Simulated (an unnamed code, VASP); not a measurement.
## Cr3As: VASP beside the unnamed code

INCAR

```
SYSTEM = Cr3As
PREC = Accurate
ENCUT = 500
EDIFF = 1E-6
ISMEAR = -1
SIGMA = 0.05
LREAL = .False.
LASPH = .True.
NELM = 200
ALGO = Normal
ISIF = 2
LWAVE = .False.
LCHARG = .True.
ISPIN = 2
MAGMOM = 0 3 3 3
LORBIT = 11
LMAXMIX = 4
GGA = PS
LELF = .True.
LVHAR = .True.
NBANDS = 32
GGA_COMPAT = .False.
```

KPOINTS

```
regular mesh
0
Gamma
  8 8 8
  0 0 0
```

Contents of POSCAR:

```
Cr3As
1.0
   -1.7357210000      1.7357210000      4.0906500000
    1.7357210000     -1.7357210000      4.0906500000
    1.7357210000      1.7357210000     -4.0906500000
As Cr
1 3
Direct
    0.0000000000      0.0000000000      0.0000000000
    0.5000000000      0.5000000000      0.0000000000
    0.2500000000      0.7500000000      0.5000000000
    0.7500000000      0.2500000000      0.5000000000
```

File input.yaml:

```yaml
crystal:
  lattice:
    - [-1.735721, 1.735721, 4.09065]
    - [1.735721, -1.735721, 4.09065]
    - [1.735721, 1.735721, -4.09065]
  atoms:
    - { symbol: As, position: [0.0, 0.0, 0.0] }
    - { symbol: Cr, position: [0.5, 0.5, 0.0], spin: 3.0 }
    - { symbol: Cr, position: [0.25, 0.75, 0.5], spin: 3.0 }
    - { symbol: Cr, position: [0.75, 0.25, 0.5], spin: 3.0 }
kpoints:
  mp_grid: { grid: [8, 8, 8] }
  band_path:
    path:
      - [0.0, 0.0, 0.0]
      - [0.5, -0.5, 0.0]
      - [0.5, -0.5, 0.0900212824]
      - [0.2950106412, -0.2950106412, 0.2950106412]
      - [0.0, 0.0, 0.0]
      - [0.5, 0.5, -0.5]
      - [0.7049893588, 0.2950106412, -0.2950106412]
      - [0.5, 0.0, 0.0]
    npoints: 10
scf:
  occupations: { method: fermi_dirac, width: 0.05 }
hamiltonian:
  xc: pbesol
  pseudopotentials: { kind: all_electron, lapw: { basis_error: 0.002 } }
magnetization:
  spin_polarized: true
output:
  forces: true
  stress: true
  eigenvalues: true
```

Alike in both runs: functional PBEsol; k mesh 8 × 8 × 8; occupations fermi-dirac, width 0.05 eV; collinear spin.

```csv
,VASP,unnamed code
version,VASP 6.6.1,unnamed code
potentials or method,"VASP PAW PBE potentials, release 64 (As, Cr_pv), cutoff 500 eV","all-electron LAPW, scalar-relativistic"
task,single point,band structure
```

|  | VASP | unnamed code | unnamed code less VASP |
| --- | --- | --- | --- |
| gap on the k mesh at the Fermi level (eV) | none | none | - |
| pressure (GPa) | -8.5 | -8.6 | -0.11 |
| traceless stress, the component that is largest in VASP (GPa) | -0.71 | -0.65 | +0.057 |
| net moment per atom (μB) | 0.22 | 0.22 | 0.000 |
| size of the moment on the site where the two differ most (μB) | 1.13 | 1.10 | -0.027 |

VASP's potentials were made for PBE, not for PBEsol. Site moments also hang on the region over which each program counts them. A gap of «none» marks a metal or a gap that the smearing closes. The unnamed code ran all-electron here, and VASP with PAW potentials.

Noted on the unnamed code's run: the k mesh is thin for a metal, which can move the energy by tens of meV per atom.

Cost of the runs:

|  | VASP | unnamed code |
| --- | --- | --- |
| wall time | not given | 5.8 min |
| run on | 1 core | 4 threads |
| processor | virtual AMD Turin | Intel Xeon at 2.5 GHz (Skylake/Cascade Lake) |
| launch command | `mpirun -np 1 vasp_std > vasp.out` | `dft run input.yaml --threads 4 --pin off --max-ram 12288MiB --backend cpu --events-out ev --progress --plain --runs-dir out` |

Each time is that of a single run on a host shared with other jobs, which can slow it. A run may also have computed things that aren't shown. The unnamed code was a development build. These times show the scale of the cost.
